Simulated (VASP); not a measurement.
# Si2Ni: input slips in a relaxation and what they do, part 2 of 2

Some relaxations of Si2Ni get a fault in the input on purpose. Which of them show, and how? The starting structure is a measured crystal structure from the Crystallography Open Database. The first relaxation on each setting starts from this cell expanded by 3 % in volume.

VASP 6.6.1.

Results so far: reference 13.07 Å³ an atom.

## (4) Relaxation with too few ionic steps

Level of this step: PBEsol, spin-polarised from an antiferromagnetic start; plane waves and PAW (Ni, Si) (VASP).

A slip made on purpose: too few ionic steps. Against step 2 the input has NSW = 2 (also changed: NELM).

INCAR reads:

```
SYSTEM = Si2Ni
PREC = Accurate
ENCUT = 450
EDIFF = 1E-06
NELM = 60
ISMEAR = 0
SIGMA = 0.05
LREAL = .FALSE.
ALGO = Normal
GGA = PS
NBANDS = 27
ISPIN = 2
MAGMOM = 1 -1 0 0 0 0
LASPH = .TRUE.
LMAXMIX = 4
LORBIT = 11
LWAVE = .FALSE.
LCHARG = .FALSE.
KPAR = 8
IBRION = 2
NSW = 2
ISIF = 3
EDIFFG = -0.006
```

POSCAR reads:

```
Si2Ni
1.0
    0.0000000000      2.7297641168      2.7297641168
    2.7297641168      0.0000000000      2.7297641168
    5.4595282337      5.4595282337      0.0000000000
Ni Si
2 4
Direct
    0.0000000000      0.0000000000      0.0000000000
    0.0000000000      0.0000000000      0.5000000000
    0.7500000000      0.7500000000      0.3750000000
    0.7500000000      0.7500000000      0.8750000000
    0.2500000000      0.2500000000      0.1250000000
    0.2500000000      0.2500000000      0.6250000000
```

KPOINTS reads:

```
Automatic mesh
0
Gamma
10 10 10
0 0 0
```

Potentials, in the order of the species: Ni and Si (PBE family, release 64).

On the command line:

```console
> mpirun -np 8 vasp_std
```

The log of the run:

```text
[... set-up lines as in an earlier step ...]
 entering main loop
       N       E                     dE             d eps       ncg     rms          rms(c)
DAV:   1     0.180991196053E+03    0.18099E+03   -0.13761E+04 12528   0.123E+03
DAV:   2    -0.282089322146E+02   -0.20920E+03   -0.19815E+03 12635   0.276E+02
DAV:   3    -0.417639868976E+02   -0.13555E+02   -0.13102E+02 15565   0.804E+01
DAV:   4    -0.421633138083E+02   -0.39933E+00   -0.39673E+00 15477   0.130E+01
[...]
DAV:  14    -0.379119440201E+02    0.21979E-04   -0.37764E-05 17730   0.103E-01    0.416E-02
DAV:  15    -0.379119385228E+02    0.54973E-05   -0.27559E-05 18938   0.758E-02    0.653E-03
DAV:  16    -0.379119386969E+02   -0.17409E-06   -0.31465E-06 12007   0.124E-02
   1 F= -.37911939E+02 E0= -.37910611E+02  d E =-.379119E+02  mag=    -0.0000
[...]
N       E                     dE             d eps       ncg     rms          rms(c)
DAV:   1    -0.408084415648E+02   -0.28965E+01   -0.22257E+01 14528   0.727E+01    0.171E+01
DAV:   2    -0.468878302131E+02   -0.60794E+01   -0.63054E+01 14814   0.146E+02    0.265E+01
DAV:   3    -0.379743753897E+02    0.89135E+01   -0.18338E+01 14993   0.937E+01    0.393E+00
DAV:   4    -0.379615757651E+02    0.12800E-01   -0.32791E+00 18948   0.184E+01    0.256E+00
[...]
DAV:   9    -0.379269049012E+02    0.68478E-04   -0.12919E-04 17785   0.197E-01    0.176E-02
DAV:  10    -0.379269030819E+02    0.18192E-05   -0.26062E-05 19507   0.406E-02    0.593E-03
DAV:  11    -0.379269030535E+02    0.28425E-07   -0.33233E-07  7595   0.892E-03
   2 F= -.37926903E+02 E0= -.37925422E+02  d E =-.149644E-01  mag=     0.0000
 trial-energy change:   -0.014964  1 .order   -0.008997   -0.188125    0.170131
 step:   0.5498(harm=  0.5251)  dis= 0.00012  next Energy=   -37.964651 (dE=-0.527E-01)
```

The job ended after 90 s (8 MPI ranks of AMD EPYC 9R45, shared host; peak memory 3.7 GiB).

OUTCAR, selected parts (step 4):

```text
  Total        2.5246425      2.5246425      2.5246425      0.0503692     -0.0503692     -0.0503692
  in kB       53.2167876     53.2167876     53.2167876      1.0617284     -1.0617284     -1.0617284
  external PRESSURE =      53.2167876 kB  Pullay stress =       0.0000000 kB

 POSITION                                       TOTAL-FORCE (eV/Angst)
 -----------------------------------------------------------------------------------
     -0.00000      2.66987      2.66987         0.000000      0.000000      0.000000
      2.66713      5.33700      2.67260        -0.000000     -0.000000      0.000000
      4.00297      4.00297      4.00664        -0.000242     -0.000242      0.000242
      6.67010      6.67010      4.00937        -0.000242     -0.000242      0.000242
      1.33404      1.33404      1.33583         0.000242      0.000242     -0.000242
      4.00117      4.00117      1.33856         0.000242      0.000242     -0.000242
 -----------------------------------------------------------------------------------
    total drift:                                0.000000      0.000000      0.000000

  FREE ENERGIE OF THE ION-ELECTRON SYSTEM (eV)
  ---------------------------------------------------
  free  energy   TOTEN  =       -37.9269030535 eV

  energy  without entropy=      -37.9239408710  energy(sigma->0) =      -37.92542196

 magnetization (x)
# of ion       s       p       d       tot
------------------------------------------
    1        0.000   0.000  -0.000  -0.000
    2       -0.000  -0.000   0.000   0.000
    3        0.000   0.000   0.000   0.000
    4       -0.000  -0.000   0.000  -0.000
    5       -0.000  -0.000   0.000  -0.000
    6        0.000   0.000   0.000   0.000
--------------------------------------------------
tot          0.000   0.000   0.000   0.000

[... 1 part as in an earlier step ...]

[... 2 further parts left out ...]
[key lines of the parts left out:]
E-fermi :  11.0052
```

The relaxation used up its 2 ionic steps (NSW) before forces and stress met EDIFFG.

## (5) Relaxation with low precision and a small cutoff

A slip made on purpose: low precision and a small cutoff. Against step 2 the input has PREC = Low and ENCUT = 220 (also changed: NELM).

INCAR, as its differences from that of step 4:

```diff
@@ -1,4 +1,4 @@
 SYSTEM = Si2Ni
-PREC = Accurate
-ENCUT = 450
+PREC = Low
+ENCUT = 220
 EDIFF = 1E-06
@@ -20,3 +20,3 @@
 IBRION = 2
-NSW = 2
+NSW = 50
 ISIF = 3
```

POSCAR is that of step 4.

KPOINTS is that of step 4.

On the command line:

```console
> mpirun -np 8 vasp_std
```

The log of the run:

```text
[... set-up lines as in an earlier step ...]
 entering main loop
       N       E                     dE             d eps       ncg     rms          rms(c)
DAV:   1     0.971998368764E+02    0.97200E+02   -0.88239E+03 12624   0.652E+02
DAV:   2    -0.357311801384E+02   -0.13293E+03   -0.12592E+03 13109   0.183E+02
DAV:   3    -0.420103062193E+02   -0.62791E+01   -0.61499E+01 15691   0.438E+01
DAV:   4    -0.421036376697E+02   -0.93331E-01   -0.93099E-01 14934   0.561E+00
[...]
DAV:  13    -0.374795148616E+02   -0.23307E-04   -0.46154E-05 14109   0.515E-02    0.477E-02
DAV:  14    -0.374795107263E+02    0.41353E-05   -0.29890E-05 14921   0.729E-02    0.176E-02
DAV:  15    -0.374795115422E+02   -0.81588E-06   -0.80444E-06 14280   0.255E-02
   1 F= -.37479512E+02 E0= -.37478043E+02  d E =-.374795E+02  mag=    -0.0000
[... from here on, the cycles between the ionic steps are left out ...]
   2 F= -.36317248E+02 E0= -.36315841E+02  d E =0.116226E+01  mag=    -0.0000
   3 F= -.37904595E+02 E0= -.37903197E+02  d E =-.425083E+00  mag=    -0.0000
   4 F= -.37905275E+02 E0= -.37903872E+02  d E =-.425764E+00  mag=    -0.0000
   5 F= -.37905149E+02 E0= -.37903742E+02  d E =-.425638E+00  mag=     0.0000
   6 F= -.37905025E+02 E0= -.37903640E+02  d E =0.124686E-03  mag=     0.0000
   7 F= -.37905289E+02 E0= -.37903890E+02  d E =-.139330E-03  mag=    -0.0000
   8 F= -.37905290E+02 E0= -.37903890E+02  d E =-.140649E-03  mag=     0.0000
   9 F= -.37904848E+02 E0= -.37903448E+02  d E =0.441893E-03  mag=    -0.0000
  10 F= -.37905278E+02 E0= -.37903880E+02  d E =0.117795E-04  mag=    -0.0000
  11 F= -.37905284E+02 E0= -.37903886E+02  d E =0.558253E-05  mag=    -0.0000
  12 F= -.37905289E+02 E0= -.37903891E+02  d E =0.101483E-05  mag=    -0.0000
  13 F= -.37905289E+02 E0= -.37903891E+02  d E =0.611016E-06  mag=    -0.0000
  14 F= -.37905289E+02 E0= -.37903891E+02  d E =0.727878E-06  mag=    -0.0000
  15 F= -.37905289E+02 E0= -.37903891E+02  d E =0.635244E-06  mag=     0.0000
  16 F= -.37905289E+02 E0= -.37903890E+02  d E =0.676838E-06  mag=    -0.0000
  17 F= -.37905289E+02 E0= -.37903891E+02  d E =0.665305E-06  mag=     0.0000
  18 F= -.37905289E+02 E0= -.37903891E+02  d E =0.681398E-06  mag=     0.0000
  19 F= -.37905301E+02 E0= -.37903907E+02  d E =-.114325E-04  mag=    -0.0000
  20 F= -.37905317E+02 E0= -.37903942E+02  d E =-.274644E-04  mag=    -0.0000
[...]
reached required accuracy - stopping structural energy minimisation
```

Wall time 77 s (8 MPI ranks); peak memory 1.5 GiB.

OUTCAR, selected parts (step 5):

```text
  Total        0.0187323      0.0187323      0.0187323     -0.0085047      0.0085047      0.0085047
  in kB        0.4021295      0.4021295      0.4021295     -0.1825722      0.1825722      0.1825722
  external PRESSURE =       0.4021295 kB  Pullay stress =       0.0000000 kB

 POSITION                                       TOTAL-FORCE (eV/Angst)
 -----------------------------------------------------------------------------------
      0.00000      0.00000      0.00000        -0.000000     -0.000000      0.000000
      2.65274      2.65274     -0.00085        -0.000000     -0.000000      0.000000
      3.97797      3.97797      3.97771        -0.003205     -0.003205      0.003205
      6.63071      6.63071      3.97686        -0.003205     -0.003205      0.003205
      1.32666      1.32666      1.32523         0.003205      0.003205     -0.003205
      3.97940      3.97940      1.32438         0.003205      0.003205     -0.003205
 -----------------------------------------------------------------------------------
    total drift:                                0.000000      0.000000     -0.000000

  FREE ENERGIE OF THE ION-ELECTRON SYSTEM (eV)
  ---------------------------------------------------
  free  energy   TOTEN  =       -37.9053166571 eV

  energy  without entropy=      -37.9025676515  energy(sigma->0) =      -37.90394215

 magnetization (x)
# of ion       s       p       d       tot
------------------------------------------
    1        0.000  -0.000   0.000   0.000
    2       -0.000   0.000  -0.000  -0.000
    3        0.000   0.000   0.000   0.000
    4       -0.000  -0.000   0.000  -0.000
    5       -0.000  -0.000   0.000  -0.000
    6        0.000   0.000   0.000   0.000
--------------------------------------------------
tot          0.000   0.000   0.000   0.000

[... 2 parts as in an earlier step ...]

[... 2 further parts left out ...]
[key lines of the parts left out:]
E-fermi :  11.3015
```

With low precision and a small cutoff the cell ends at 12.439 Å³ an atom, -4.79 % from the reference.

## (6) Relaxation with too few electronic steps

A slip made on purpose: too few electronic steps. Against step 2 the input has NELM = 4 (also changed: NSW).

INCAR, as its differences from that of step 5:

```diff
@@ -1,6 +1,6 @@
 SYSTEM = Si2Ni
-PREC = Low
-ENCUT = 220
+PREC = Accurate
+ENCUT = 450
 EDIFF = 1E-06
-NELM = 60
+NELM = 4
 ISMEAR = 0
@@ -20,3 +20,3 @@
 IBRION = 2
-NSW = 50
+NSW = 30
 ISIF = 3
```

POSCAR is that of step 5.

KPOINTS is that of step 5.

On the command line:

```console
> mpirun -np 8 vasp_std
```

The log of the run:

```text
[... set-up lines as in an earlier step ...]
 entering main loop
       N       E                     dE             d eps       ncg     rms          rms(c)
[... 4 cycles as in an earlier step ...]
 [... a notice as in an earlier step ...]

   1 F= -.42163314E+02 E0= -.42162766E+02  d E =-.421633E+02  mag=     0.0000
[...]
-----------------------------------------------------------------------------
|                                                                             |
|     EEEEEEE  RRRRRR   RRRRRR   OOOOOOO  RRRRRR      ###     ###     ###     |
|     E        R     R  R     R  O     O  R     R     ###     ###     ###     |
|     E        R     R  R     R  O     O  R     R     ###     ###     ###     |
|     EEEEE    RRRRRR   RRRRRR   O     O  RRRRRR       #       #       #      |
|     E        R   R    R   R    O     O  R   R                               |
|     E        R    R   R    R   O     O  R    R      ###     ###     ###     |
|     EEEEEEE  R     R  R     R  OOOOOOO  R     R     ###     ###     ###     |
|                                                                             |
|     Orbital orthonormalization failed in the inversion of matrix            |
|     LAPACK: Routine ZPOTRF failed! kpoint: 1 spin: 1                        |
|                                                                             |
|     Possible solutions for this issue are:                                  |
|     - Please check whether the atoms are too close to each other.           |
|     - Decreasing POTIM might help during relaxations or MDs.                |
|     - Deleting CHGCAR or WAVECAR if incompatible with the structure.        |
|     - Try calculating without symmetrizing (ISYM = 0 or ISYM = -1).         |
|     - As last resort: using a different PAW for some of the atoms.          |
|                                                                             |
|       ---->  I REFUSE TO CONTINUE WITH THIS SICK JOB ... BYE!!! <----       |
|                                                                             |
 -----------------------------------------------------------------------------

1
1
1
1
1
1
1
1
```

Wall time 19 s (8 MPI ranks).

VASP stopped with this message: “Orbital orthonormalization failed in the inversion of matrix LAPACK: Routine ZPOTRF failed! kpoint: 1 spin: 1”.

## (7) Relaxation with spin polarisation switched off

A slip made on purpose: spin polarisation switched off. Against step 2 the input has no ISPIN and no MAGMOM (also changed: NBANDS and LMAXMIX). This run starts from the cell of an earlier relaxation, which isn't shown; the restart sets up the plane waves anew.

INCAR reads:

```
SYSTEM = Si2Ni
PREC = Accurate
ENCUT = 450
EDIFF = 1E-06
NELM = 100
ISMEAR = 0
SIGMA = 0.05
LREAL = .FALSE.
ALGO = Normal
GGA = PS
NBANDS = 24
LASPH = .TRUE.
LORBIT = 11
LWAVE = .FALSE.
LCHARG = .FALSE.
KPAR = 8
IBRION = 2
NSW = 50
ISIF = 3
EDIFFG = -0.006
```

POSCAR reads:

```
Si2Ni
1.0
    0.0000000000      2.6987487226      2.6987487226
    2.6987487226      0.0000000000      2.6987487226
    5.3880516375      5.3880516375      0.0094458078
Ni Si
2 4
Direct
    0.0000000000      0.0000000000      0.0000000000
    0.0000000000      0.0000000000      0.5000000000
    0.7498256501      0.7498256501      0.3752615248
    0.7498256501      0.7498256501      0.8752615248
    0.2501743499      0.2501743499      0.1247384752
    0.2501743499      0.2501743499      0.6247384752
```

KPOINTS is that of step 6.

On the command line:

```console
> mpirun -np 8 vasp_std
```

The log of the run:

```text
[... set-up lines as in an earlier step ...]
 entering main loop
       N       E                     dE             d eps       ncg     rms          rms(c)
DAV:   1     0.177431563857E+03    0.17743E+03   -0.14090E+04  5576   0.139E+03
DAV:   2    -0.291109417759E+02   -0.20654E+03   -0.19869E+03  5616   0.299E+02
DAV:   3    -0.421529082541E+02   -0.13042E+02   -0.12656E+02  7256   0.858E+01
DAV:   4    -0.425154075203E+02   -0.36250E+00   -0.35910E+00  6464   0.141E+01
[...]
DAV:  13    -0.379641771710E+02    0.23942E-04   -0.28172E-04  7600   0.315E-01    0.261E-02
DAV:  14    -0.379641739770E+02    0.31940E-05   -0.31717E-05  7696   0.963E-02    0.275E-03
DAV:  15    -0.379641740909E+02   -0.11385E-06   -0.79935E-07  4080   0.915E-03
   1 F= -.37964174E+02 E0= -.37962747E+02  d E =-.379642E+02
[...]
N       E                     dE             d eps       ncg     rms          rms(c)
DAV:   1    -0.379649213827E+02   -0.74741E-03   -0.72282E-03  6328   0.139E+00    0.266E-01
DAV:   2    -0.379665369036E+02   -0.16155E-02   -0.18563E-02  6928   0.264E+00    0.422E-01
DAV:   3    -0.379641685868E+02    0.23683E-02   -0.85292E-03  6744   0.186E+00    0.418E-02
DAV:   4    -0.379641771067E+02   -0.85199E-05   -0.35574E-04  6120   0.947E-02    0.298E-02
DAV:   5    -0.379641647940E+02    0.12313E-04   -0.21173E-05  8128   0.867E-02    0.992E-03
DAV:   6    -0.379641640583E+02    0.73565E-06   -0.34596E-06  5024   0.185E-02
   2 F= -.37964164E+02 E0= -.37962729E+02  d E =0.100325E-04
 trial-energy change:    0.000010  1 .order   -0.000016   -0.000058    0.000025
 step:   0.6972(harm=  0.6972)  dis= 0.00008  next Energy=   -37.964194 (dE=-0.203E-04)
 reached required accuracy - stopping structural energy minimisation
```

Elapsed: 32 s, on 8 MPI ranks; peak memory 2.5 GiB.

Parts of OUTCAR (step 7):

```text
  Total        0.0242834      0.0242834      0.0242834     -0.0022483      0.0022483      0.0022483
  in kB        0.4967175      0.4967175      0.4967175     -0.0459895      0.0459895      0.0459895
  external PRESSURE =       0.4967175 kB  Pullay stress =       0.0000000 kB

 POSITION                                       TOTAL-FORCE (eV/Angst)
 -----------------------------------------------------------------------------------
      2.69781      2.69781      5.39562        -0.000000      0.000000     -0.000000
      5.39072      5.39072      5.40052        -0.000000      0.000000      0.000000
      4.04410      4.04410      4.04934         0.001405      0.001405     -0.001405
      6.73701      6.73701      4.05423         0.001405      0.001405     -0.001405
      1.34663      1.34663      1.35119        -0.001405     -0.001405      0.001405
      4.03954      4.03954      1.35608        -0.001405     -0.001405      0.001405
 -----------------------------------------------------------------------------------
    total drift:                                0.000000      0.000000      0.000000

  FREE ENERGIE OF THE ION-ELECTRON SYSTEM (eV)
  ---------------------------------------------------
  free  energy   TOTEN  =       -37.9641640583 eV

  energy  without entropy=      -37.9612940416  energy(sigma->0) =      -37.96272905

[... 1 part as in an earlier step ...]

[... 3 further parts left out ...]
[key lines of the parts left out:]
E-fermi :  10.5082
```

With spin polarisation switched off the cell ends at 13.054 Å³ an atom, -0.08 % from the reference.

## (8) Comparison

| run | ended | volume (Å³/atom) | change (%) | pressure left (GPa) | core minutes |
| --- | --- | --- | --- | --- | --- |
| reference | converged | 13.065 | - | -0.02 | 45.3 |
| one electron too many | cut off by time | - | - | - | 53.9 |
| too few ionic steps | not converged | - | - | - | 12.0 |
| low precision and a small cutoff | converged | 12.439 | -4.79 | 0.04 | 10.3 |
| too few electronic steps | stopped by VASP | - | - | - | 2.48 |
| spin polarisation switched off | converged | 13.054 | -0.08 | 0.05 | 22.4 |

Core minutes are wall time times ranks, summed over the relaxations behind a row (those for a bulk modulus apart), on shared hosts.

## (9) Outcome

```json
{
  "volume of the reference": "13.07 Å³/atom",
  "volume against the reference, low precision and a small cutoff": "-4.79 %",
  "volume against the reference, spin polarisation switched off": "-0.08 %",
  "run with one electron too many": "cut off by time",
  "run with too few ionic steps": "not converged",
  "run with too few electronic steps": "stopped by VASP"
}
```

In words: VASP stopped by itself in the run with too few electronic steps. The run with too few ionic steps didn't converge. The run with one electron too many was cut off by time, so it gives no result to compare. The log of the run with one electron too many holds a warning on the charge density. Finished, but with signs in the output that stand out against the reference: low precision and a small cutoff, with the volume changed by -4.8 % (signs: -19.4 GPa at the first ionic step (of the first relaxations, not shown; reference: -5.5 GPa) and an energy that rises by up to 0.2 eV an atom on the way). Little came of spin polarisation switched off in this material. The reference holds hardly any moment itself, so leaving spin out changes little against it; other magnetic starts weren't tried. The reference was restarted once and some of the runs with a slip weren't, so their cells may not have settled fully. Further runs on this material are not shown.

[Lines on the potential files, build, host, timing and source positions are cut from VASP's logs without a mark.]

[Logs are printed without paths, hosts, clocks, repeated set-up lines and the standing remarks that a program may print on its own settings, such as how far it seeks lower states.]

[Hosts, paths, dates, database ids (printed as entryN), source tags and the programs' standing remarks are cut or masked in the printed files.]
